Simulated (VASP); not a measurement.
Set up this calculation in VASP 6.6.1, as the native input.

```
Task                   : single point
Functional             : LDA
Potentials or basis    : VASP PAW LDA potentials, release 64 (Ba_sv, C)
Cutoff                 : 520 eV
k mesh                 : 9 × 9 × 9
Occupations            : gaussian, width 0.05 eV
Spin                   : no spin polarisation
Dipole correction      : no
Further INCAR settings : ALGO = Fast; EDIFF = 1e-06; NBANDS = 16
```

The structure of BaC2 lies in POSCAR:

```
BaC2
1.0
    2.6188173636      1.5119749099      2.4859528344
   -2.6188173636      1.5119749099      2.4859528344
    0.0000000000     -3.0239498197      2.4859528344
Ba C
1 2
Direct
    0.0000000000      0.0000000000      0.0000000000
    0.5899652531      0.5899652531      0.5899652531
    0.4200912531      0.4200912531      0.4200912531
```

The cell comes from a database or a generator and needn't be the stable form of this composition.

The cell isn't the ideal one: all C atoms moved +0.037 Å, as atom 2 along Cartesian [0 0 1].

The input as run:

INCAR

```
PREC = Accurate
ENCUT = 520
EDIFF = 1E-6
ISMEAR = 0
SIGMA = 0.05
LREAL = False
LASPH = True
NELM = 100
ALGO = Fast
ISIF = 2
LWAVE = False
LCHARG = True
LELF = True
LVHAR = True
NBANDS = 16
```

KPOINTS

```
Automatic mesh
0
Gamma
  9 9 9
```

Potentials or basis: VASP PAW LDA potentials, release 64 (Ba_sv, C).

The run is started by

```bash
$ cat potpaw_LDA.64/Ba_sv/POTCAR potpaw_LDA.64/C/POTCAR > POTCAR
$ mpirun -np 1 vasp_std > vasp.out
```

It gave:

| Item | Value |
| --- | --- |
| Pressure | -4.5 GPa |
| Largest force | 0.423 eV/Å |
| Band gap on the k mesh | 1.25 eV, indirect (least direct gap 2.13 eV) |

Caveat: spin-orbit coupling is left out, which moves the levels of the heavy elements; an odd mesh through Γ misses points on the zone boundary, where band edges often lie.

It took 2.3 min on 1 thread of AMD EPYC 7R43 64-Core Processor (Zen 3) (shared host), peak memory 0.17 GiB.
